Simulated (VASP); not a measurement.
# CdSe (F-43m) in VASP: notebook

Aim: see how the results for CdSe move with the level of theory and the settings. Levels: LDA, LDA (PW92). Tasks: xc cell.

All numbers are computed with VASP 6.6.1; they aren't measurements. Logs are shortened: lines on timing, memory, paths and dates and some standing lists are left out, and cuts for length are marked.

## (1) Starting point

It takes space group F-43m (No. 216, cubic). Conventional cell: a = 6.141 Å, b = 6.141 Å, c = 6.141 Å, α = 90.00°, β = 90.00°, γ = 90.00°. Cd (site symmetry -43m) has 4 Se at 2.66 Å as nearest neighbours. Around Se (site symmetry -43m) lie 4 Cd at 2.66 Å.

Measurements of this composition are mostly on another form, of space group No. 186.

## (2) Xc cell, LDA

POSCAR reads:

```
CdSe
1.0
    0.0000000000      3.0702711986      3.0702711986
    3.0702711986      0.0000000000      3.0702711986
    3.0702711986      3.0702711986      0.0000000000
Cd Se
1 1
Direct
    0.0000000000      0.0000000000      0.0000000000
    0.2500000000      0.2500000000      0.2500000000
```

INCAR.step1 reads:

```
ALGO = Normal
EDIFF = 1E-7
EDIFFG = -0.005
ENCUT = 600
GGA = CA
GGA_COMPAT = F
IBRION = 2
ISIF = 3
ISMEAR = 0
LASPH = T
LCHARG = F
LREAL = F
LWAVE = F
NELM = 150
NSW = 60
PREC = Accurate
SIGMA = 0.02
```

INCAR.step2 reads:

```
ALGO = Normal
EDIFF = 1E-7
EDIFFG = -0.005
ENCUT = 600
GGA = CA
GGA_COMPAT = F
IBRION = 2
ISIF = 3
ISMEAR = 0
LASPH = T
LCHARG = F
LREAL = F
LWAVE = F
NELM = 150
NSW = 40
PREC = Accurate
SIGMA = 0.02
```

INCAR.step3 reads:

```
ALGO = Normal
EDIFF = 1E-7
ENCUT = 600
GGA = CA
GGA_COMPAT = F
ISIF = 2
ISMEAR = 0
LASPH = T
LCHARG = F
LREAL = F
LWAVE = F
NBANDS = 16
NELM = 150
PREC = Accurate
SIGMA = 0.02
```

KPOINTS reads:

```
k-points
0
Gamma
  6 6 6
```

KPOINTS_OPT reads:

```
path GXWKGLUWLK,UX
8
line-mode
reciprocal
 0.0000000000  0.0000000000  0.0000000000  G
 0.5000000000  0.0000000000  0.5000000000  X

 0.5000000000  0.0000000000  0.5000000000  X
 0.5000000000  0.2500000000  0.7500000000  W

 0.5000000000  0.2500000000  0.7500000000  W
 0.3750000000  0.3750000000  0.7500000000  K

 0.3750000000  0.3750000000  0.7500000000  K
 0.0000000000  0.0000000000  0.0000000000  G

 0.0000000000  0.0000000000  0.0000000000  G
 0.5000000000  0.5000000000  0.5000000000  L

 0.5000000000  0.5000000000  0.5000000000  L
 0.6250000000  0.2500000000  0.6250000000  U

 0.6250000000  0.2500000000  0.6250000000  U
 0.5000000000  0.2500000000  0.7500000000  W

 0.5000000000  0.2500000000  0.7500000000  W
 0.5000000000  0.5000000000  0.5000000000  L

 0.5000000000  0.5000000000  0.5000000000  L
 0.3750000000  0.3750000000  0.7500000000  K

 0.6250000000  0.2500000000  0.6250000000  U
 0.5000000000  0.0000000000  0.5000000000  X
```

Potentials or basis: VASP PAW LDA potentials, release 64 (Cd, Se).

Command:

```bash
> cat potpaw_LDA.64/Cd/POTCAR potpaw_LDA.64/Se/POTCAR > POTCAR
> cp INCAR.step1 INCAR
> cp POSCAR.step1 POSCAR
> mpirun -np 1 vasp_std > vasp.out
> cp CONTCAR POSCAR
> rm WAVECAR CHG
> cp INCAR.step2 INCAR
> mpirun -np 1 vasp_std > vasp.out
> cp CONTCAR POSCAR
> rm WAVECAR CHG
> cp INCAR.step3 INCAR
> mpirun -np 1 vasp_std > vasp.out
```

OUTCAR:

```text
EDIFF = 1E-7
   ENCUT = 600
   GGA = CA
   ISIF = 2
   ISMEAR = 0
   LASPH = T
   LREAL = F
   NELM = 150
   PREC = Accurate

 ion  position               nearest neighbor table
   1  0.000  0.000  0.000-   2 2.61   2 2.61   2 2.61   2 2.61
   2  0.250  0.250  0.250-   1 2.61   1 2.61   1 2.61   1 2.61

  LATTYP: Found a face centered cubic cell.
 ALAT       =     6.0232717515

  Lattice vectors:

 A1 = (   0.0000000000,   3.0116358757,   3.0116358757)
 A2 = (   3.0116358757,   0.0000000000,   3.0116358757)
 A3 = (   3.0116358757,   3.0116358757,   0.0000000000)

Analysis of symmetry for initial positions (statically):
=====================================================================
 Subroutine PRICEL returns:
 Original cell was already a primitive cell.

 Routine SETGRP: Setting up the symmetry group for a
 face centered cubic supercell.

 Subroutine GETGRP returns: Found 24 space group operations
 (whereof 24 operations were pure point group operations)
 out of a pool of 48 trial point group operations.

The static configuration has the point symmetry T_d .

Analysis of symmetry for dynamics (positions and initial velocities):
=====================================================================
 Subroutine PRICEL returns:
 Original cell was already a primitive cell.

 Routine SETGRP: Setting up the symmetry group for a
 face centered cubic supercell.

 Subroutine GETGRP returns: Found 24 space group operations
 (whereof 24 operations were pure point group operations)
 out of a pool of 48 trial point group operations.

The dynamic configuration has the point symmetry T_d .

 Subroutine INISYM returns: Found 24 space group operations
 (whereof 24 operations are pure point group operations),
 and found     1 'primitive' translations

----------------------------------------------------------------------------------------

                                     Primitive cell

  volume of cell :      54.6308

  direct lattice vectors                    reciprocal lattice vectors
     0.000000000  3.011635876  3.011635876    -0.166022727  0.166022727  0.166022727
     3.011635876  0.000000000  3.011635876     0.166022727 -0.166022727  0.166022727
     3.011635876  3.011635876  0.000000000     0.166022727  0.166022727 -0.166022727

  length of vectors
     4.259096300  4.259096300  4.259096300     0.287559798  0.287559798  0.287559798

  position of ions in fractional coordinates (direct lattice)
     0.000000000  0.000000000  0.000000000
     0.250000000  0.250000000  0.250000000

  ion indices of the primitive-cell ions
   primitive index   ion index
                 1           1
                 2           2

----------------------------------------------------------------------------------------

 KPOINTS: k-points

Automatic generation of k-mesh.
 Grid dimensions read from file:
 generate k-points for:    6    6    6

 Generating k-lattice:

  Cartesian coordinates                     Fractional coordinates (reciprocal lattice)
    -0.027670454  0.027670454  0.027670454     0.166666667  0.000000000  0.000000000
     0.027670454 -0.027670454  0.027670454     0.000000000  0.166666667  0.000000000
     0.027670454  0.027670454 -0.027670454     0.000000000  0.000000000  0.166666667

  Length of vectors
     0.047926633  0.047926633  0.047926633

  Shift w.r.t. Gamma in fractional coordinates (k-lattice)
     0.000000000  0.000000000  0.000000000

 Subroutine IBZKPT returns following result:
 ===========================================

 Found     16 irreducible k-points:

 Following reciprocal coordinates:
            Coordinates               Weight
  0.000000  0.000000  0.000000      1.000000
  0.166667  0.000000  0.000000      8.000000
  0.333333  0.000000  0.000000      8.000000
  0.500000  0.000000  0.000000      4.000000
  0.166667  0.166667  0.000000      6.000000
  0.333333  0.166667  0.000000     24.000000
[... 8 lines left out ...]
 -0.333333  0.333333  0.166667     24.000000
 -0.333333  0.500000  0.166667     12.000000
   k-points           NKPTS =     16   k-points in BZ     NKDIM =     16   number of bands    NBANDS=     16
   number of dos      NEDOS =    301   number of ions     NIONS =      2
   total plane-waves  NPLWV =  46656
   dimension x,y,z NGX =    36 NGY =   36 NGZ =   36
   dimension x,y,z NGXF=    72 NGYF=   72 NGZF=   72
   ions per type =               1   1
   NGX,Y,Z   is equivalent  to a cutoff of  14.05, 14.05, 14.05 a.u.
   NGXF,Y,Z  is equivalent  to a cutoff of  28.10, 28.10, 28.10 a.u.
 SYSTEM =  unknown system
   PREC   = accura    normal or accurate (medium, high low for compatibility)
   ISTART =      0    job   : 0-new  1-cont  2-samecut
   ICHARG =      2    charge: 1-file 2-atom 10-const
   ISPIN  =      1    spin polarized calculation?
   LNONCOLLINEAR =      F non collinear calculations
   LSORBIT =      F    spin-orbit coupling
   LASPH  =      T    aspherical Exc in radial PAW
   ENCUT  =  600.0 eV  44.10 Ry    6.64 a.u.   8.51  8.51  8.51*2*pi/ulx,y,z
   NELM   =    150;   NELMIN=  2; NELMDL= -5     # of ELM steps
   EDIFF  = 0.1E-06   stopping-criterion for ELM
   LREAL  =      F    real-space projection
   EDIFFG = 0.1E-05   stopping-criterion for IOM
   NSW    =      0    number of steps for IOM
   IBRION =     -1    ionic relax: 0-MD 1-quasi-New 2-CG
   NFREE  =      0    steps in history (QN), initial steepest desc. (CG)
   ISIF   =      2    stress and relaxation
   ISYM   =      2    0-nonsym 1-usesym 2-fastsym
   POTIM  = 0.5000    time-step for ionic-motion
   TEBEG  =    0.0;   TEEND  =   0.0 temperature during run

   SCALEE = 1.0000    scale energy and forces
   PSTRESS=    0.0 pullay stress
   NELECT =      18.0000    total number of electrons
   NUPDOWN=      -1.0000    fix difference up-down
   EMIN   =  10.00;   EMAX   =-10.00  energy-range for DOS
   EFERMI =   0.00;   METHOD = LEGACY
   ISMEAR =     0;   SIGMA  =   0.02  broadening in eV -4-tet -1-fermi 0-gaus
   EFERMI_NEDOS =   21; number of points for ismear=-14 and -15
   IALGO  =     38    algorithm
   IMIX   =      4    mixing-type and parameters
     AMIX     =   0.40;   BMIX     =  1.00
     AMIX_MAG =   1.60;   BMIX_MAG =  1.00
  volume/ion in A,a.u.               =      27.32       184.33
  Fermi-wavevector in a.u.,A,eV,Ry     =   1.130715  2.136742 17.395276  1.278517
  Thomas-Fermi vector in A             =   2.267412
   LORBIT       =      0    0 simple, 1 ext, 2 COOP (PROOUT), +10 PAW based schemes
   GGA     = CA    functional components
   LHFCALC =     F    Hartree Fock is set to
   AEXX    =    0.0000 exact exchange contribution
   IVDW    =     0    specifies the selected vdW correction
   LEPSILON=     F    determine dielectric tensor
   LRPA    =     F    only Hartree local field effects (RPA)

   CSHIFT  =0.1000    complex shift for real part using Kramers Kronig

   OMEGAMAX=  -1.0    maximum frequency
 non-spin polarized calculation
 Gauss-broadening in eV      SIGMA  =   0.02
  energy-cutoff  :      600.00
  volume of cell :       54.63
 maximum number of plane-waves:      1853
 NGX is ok and might be reduce to    36
   NGX = 17   NGY = 17   NGZ = 17

 number of electron      18.0000003 magnetization

 Free energy of the ion-electron system (eV)
  ---------------------------------------------------
  ext. energy  EPLUGINS =         0.00000000
  ---------------------------------------------------
  free energy    TOTEN  =        -6.75675588 eV

  energy without entropy =       -6.75675588  energy(sigma->0) =       -6.75675588

 E-fermi :   1.1531     XC(G=0):  -9.4193

 val. band max:        1.0600653401   @ k =   0.0000   0.0000   0.0000
 cond. band min:       1.4798113427   @ k =   0.0000   0.0000   0.0000
 fundamental gap:      0.4197460027
 Fermi energy:         1.1531241818

 k-point     1 :       0.0000    0.0000    0.0000
  band No.  band energies     occupation
      1     -11.7556      2.00000
      2      -7.0035      2.00000
      3      -7.0035      2.00000
      4      -7.0035      2.00000
      5      -6.5919      2.00000
      6      -6.5919      2.00000
[... 8 lines left out ...]
     15      12.2166      0.00000
     16      12.2166      0.00000

 k-point     2 :       0.1667    0.0000    0.0000
  band No.  band energies     occupation
      1     -11.6555      2.00000
      2      -6.9719      2.00000
      3      -6.9719      2.00000
      4      -6.9148      2.00000
      5      -6.5932      2.00000
      6      -6.5932      2.00000
[... 8 lines left out ...]
     15      11.1402      0.00000
     16      11.3946      0.00000

 k-point     3 :       0.3333    0.0000    0.0000
  band No.  band energies     occupation
      1     -11.4515      2.00000
      2      -6.9196      2.00000
      3      -6.9196      2.00000
      4      -6.5945      2.00000
      5      -6.5815      2.00000
      6      -6.5815      2.00000
[... 8 lines left out ...]
     15      11.5870      0.00000
     16      11.5870      0.00000

 k-point     4 :       0.5000    0.0000    0.0000
  band No.  band energies     occupation
      1     -11.3484      2.00000
      2      -6.9010      2.00000
      3      -6.9010      2.00000
      4      -6.5662      2.00000
      5      -6.5662      2.00000
      6      -6.2768      2.00000
[... 8 lines left out ...]
     15      13.2192      0.00000
     16      13.2192      0.00000

 k-point     5 :       0.1667    0.1667    0.0000
  band No.  band energies     occupation
      1     -11.6224      2.00000
      2      -6.9396      2.00000
      3      -6.9396      2.00000
      4      -6.9305      2.00000
      5      -6.6119      2.00000
      6      -6.5758      2.00000
[... 8 lines left out ...]
     15      12.4513      0.00000
     16      12.6985      0.00000

 k-point     6 :       0.3333    0.1667    0.0000
  band No.  band energies     occupation
      1     -11.4536      2.00000
      2      -6.9044      2.00000
      3      -6.8780      2.00000
      4      -6.7325      2.00000
      5      -6.5715      2.00000
      6      -6.5617      2.00000
[... 8 lines left out ...]
     15      12.5821      0.00000
     16      12.7682      0.00000
[... 115 lines left out ...]
 k-point    13 :       0.5000    0.5000    0.0000
  band No.  band energies     occupation
      1     -11.2204      2.00000
      2      -6.8066      2.00000
      3      -6.7155      2.00000
      4      -6.7155      2.00000
      5      -6.5269      2.00000
      6      -6.2106      2.00000
[... 8 lines left out ...]
     15      13.5235      0.00000
     16      14.4771      0.00000

 k-point    14 :       0.5000    0.3333    0.1667
  band No.  band energies     occupation
      1     -11.3197      2.00000
      2      -6.8445      2.00000
      3      -6.8366      2.00000
      4      -6.6727      2.00000
      5      -6.5636      2.00000
      6      -6.3448      2.00000
[... 8 lines left out ...]
     15      13.1876      0.00000
     16      14.2343      0.00000

 k-point    15 :      -0.3333    0.3333    0.1667
  band No.  band energies     occupation
      1     -11.2535      2.00000
      2      -6.8388      2.00000
      3      -6.8062      2.00000
      4      -6.6294      2.00000
      5      -6.5812      2.00000
      6      -6.1276      2.00000
[... 8 lines left out ...]
     15      12.9080      0.00000
     16      14.1651      0.00000

 k-point    16 :      -0.3333    0.5000    0.1667
  band No.  band energies     occupation
      1     -11.2212      2.00000
      2      -6.8050      2.00000
      3      -6.7761      2.00000
      4      -6.6637      2.00000
      5      -6.5624      2.00000
      6      -6.0992      2.00000
[... 8 lines left out ...]
     15      13.8479      0.00000
     16      14.0967      0.00000

------------------------ aborting loop because EDIFF is reached ----------------------------------------

  FORCE on cell =-STRESS in cart. coord.  units (eV):
  Direction    XX          YY          ZZ          XY          YZ          ZX
  --------------------------------------------------------------------------------------
  -------------------------------------------------------------------------------------
  Total        0.0002085      0.0002085      0.0002085      0.0000000      0.0000000     -0.0000000
  in kB        0.0061143      0.0061143      0.0061143      0.0000000      0.0000000     -0.0000000
  external PRESSURE =       0.0061143 kB  Pullay stress =       0.0000000 kB

 VOLUME and BASIS-vectors are now :
 -----------------------------------------------------------------------------
  energy-cutoff  :      600.00
  volume of cell :       54.63
      direct lattice vectors                 reciprocal lattice vectors
     0.000000000  3.011635876  3.011635876    -0.166022727  0.166022727  0.166022727
     3.011635876  0.000000000  3.011635876     0.166022727 -0.166022727  0.166022727
     3.011635876  3.011635876  0.000000000     0.166022727  0.166022727 -0.166022727

 POSITION                                       TOTAL-FORCE (eV/Angst)
 -----------------------------------------------------------------------------------
      0.00000      0.00000      0.00000         0.000000      0.000000      0.000000
      1.50582      1.50582      1.50582        -0.000000     -0.000000     -0.000000
 -----------------------------------------------------------------------------------
    total drift:                                0.000000      0.000000      0.000000

  FREE ENERGIE OF THE ION-ELECTRON SYSTEM (eV)
  ---------------------------------------------------
  free  energy   TOTEN  =        -6.7567558800 eV

  energy  without entropy=       -6.7567558800  energy(sigma->0) =       -6.75675588
```

Run time: 85 s. Hardware: 1 thread of Intel Xeon Platinum 8488C (Sapphire Rapids), shared host; peak memory 0.19 GiB.

Results:

```
Free energy                            : -6.7568 eV
Relaxed volume                         : 27.32 Å³/atom
Relaxed cell                           : a = 4.259 Å, b = 4.259 Å, c = 4.259 Å, α = 60.00°, β = 60.00°, γ = 60.00°
Space group after relaxing (to 0.05 Å) : F-43m (No. 216)
Pressure after relaxing                : 0.0 GPa
Band gap on the k mesh                 : 0.42 eV, direct
Band gap along the path                : 0.42 eV, direct
```

The path:
```
step  energy change (eV)  largest force (eV/Å)  pressure (GPa)  volume (Å³)
   1              0.0000                0.0000           -2.92        57.88
   2             -0.0275                0.0000            1.20        53.57
   3             -0.0314                0.0000            0.00        54.63
```

Final structure:
```
Cd Se
1.0
     0.00000    3.01164    3.01164
     3.01164    0.00000    3.01164
     3.01164    3.01164    0.00000
Cd Se
1 1
Direct
  0.00000 0.00000 0.00000
  0.25000 0.25000 0.25000
```

Levels at the corners of the path, in eV from the valence-band top:
| point | band 5 | band 6 | band 7 | band 8 | band 9 | band 10 | band 11 | band 12 | band 13 | band 14 |
| --- | --- | --- | --- | --- | --- | --- | --- | --- | --- | --- |
| Γ | -7.65 | -7.65 | 0.00 | 0.00 | 0.00 | 0.42 | 5.79 | 5.79 | 5.79 | 9.61 |
| X | -7.59 | -7.27 | -4.30 | -1.99 | -1.99 | 2.88 | 3.63 | 9.02 | 10.20 | 10.20 |
| X | -7.59 | -7.27 | -4.30 | -1.99 | -1.99 | 2.88 | 3.63 | 9.02 | 10.20 | 10.20 |
| W | -7.65 | -7.13 | -4.21 | -2.40 | -2.39 | 5.05 | 5.05 | 6.34 | 7.41 | 10.51 |
| W | -7.65 | -7.13 | -4.21 | -2.40 | -2.39 | 5.05 | 5.05 | 6.34 | 7.41 | 10.51 |
| K | -7.62 | -7.17 | -4.25 | -2.72 | -1.63 | 3.52 | 5.09 | 8.14 | 8.55 | 8.61 |
| K | -7.62 | -7.17 | -4.25 | -2.72 | -1.63 | 3.52 | 5.09 | 8.14 | 8.55 | 8.61 |
| Γ | -7.65 | -7.65 | 0.00 | 0.00 | 0.00 | 0.42 | 5.79 | 5.79 | 5.79 | 9.61 |
| Γ | -7.65 | -7.65 | 0.00 | 0.00 | 0.00 | 0.42 | 5.79 | 5.79 | 5.79 | 9.61 |
| L | -7.63 | -7.34 | -4.66 | -0.81 | -0.81 | 2.23 | 6.32 | 6.32 | 7.27 | 9.87 |
| L | -7.63 | -7.34 | -4.66 | -0.81 | -0.81 | 2.23 | 6.32 | 6.32 | 7.27 | 9.87 |
| U | -7.62 | -7.17 | -4.25 | -2.72 | -1.63 | 3.52 | 5.09 | 8.14 | 8.55 | 8.61 |
| U | -7.62 | -7.17 | -4.25 | -2.72 | -1.63 | 3.52 | 5.09 | 8.14 | 8.55 | 8.61 |
| W | -7.65 | -7.13 | -4.21 | -2.40 | -2.39 | 5.05 | 5.05 | 6.34 | 7.41 | 10.51 |
| W | -7.65 | -7.13 | -4.21 | -2.40 | -2.39 | 5.05 | 5.05 | 6.34 | 7.41 | 10.51 |
| L | -7.63 | -7.34 | -4.66 | -0.81 | -0.81 | 2.23 | 6.32 | 6.32 | 7.27 | 9.87 |
| L | -7.63 | -7.34 | -4.66 | -0.81 | -0.81 | 2.23 | 6.32 | 6.32 | 7.27 | 9.87 |
| K | -7.62 | -7.17 | -4.25 | -2.72 | -1.63 | 3.52 | 5.09 | 8.14 | 8.55 | 8.61 |
| U | -7.62 | -7.17 | -4.25 | -2.72 | -1.63 | 3.52 | 5.09 | 8.14 | 8.55 | 8.61 |
| X | -7.59 | -7.27 | -4.30 | -1.99 | -1.99 | 2.88 | 3.63 | 9.02 | 10.20 | 10.20 |

LDA gaps usually lie below the measured ones, often by a third to a half.

(Continued in part 2 of 2.)
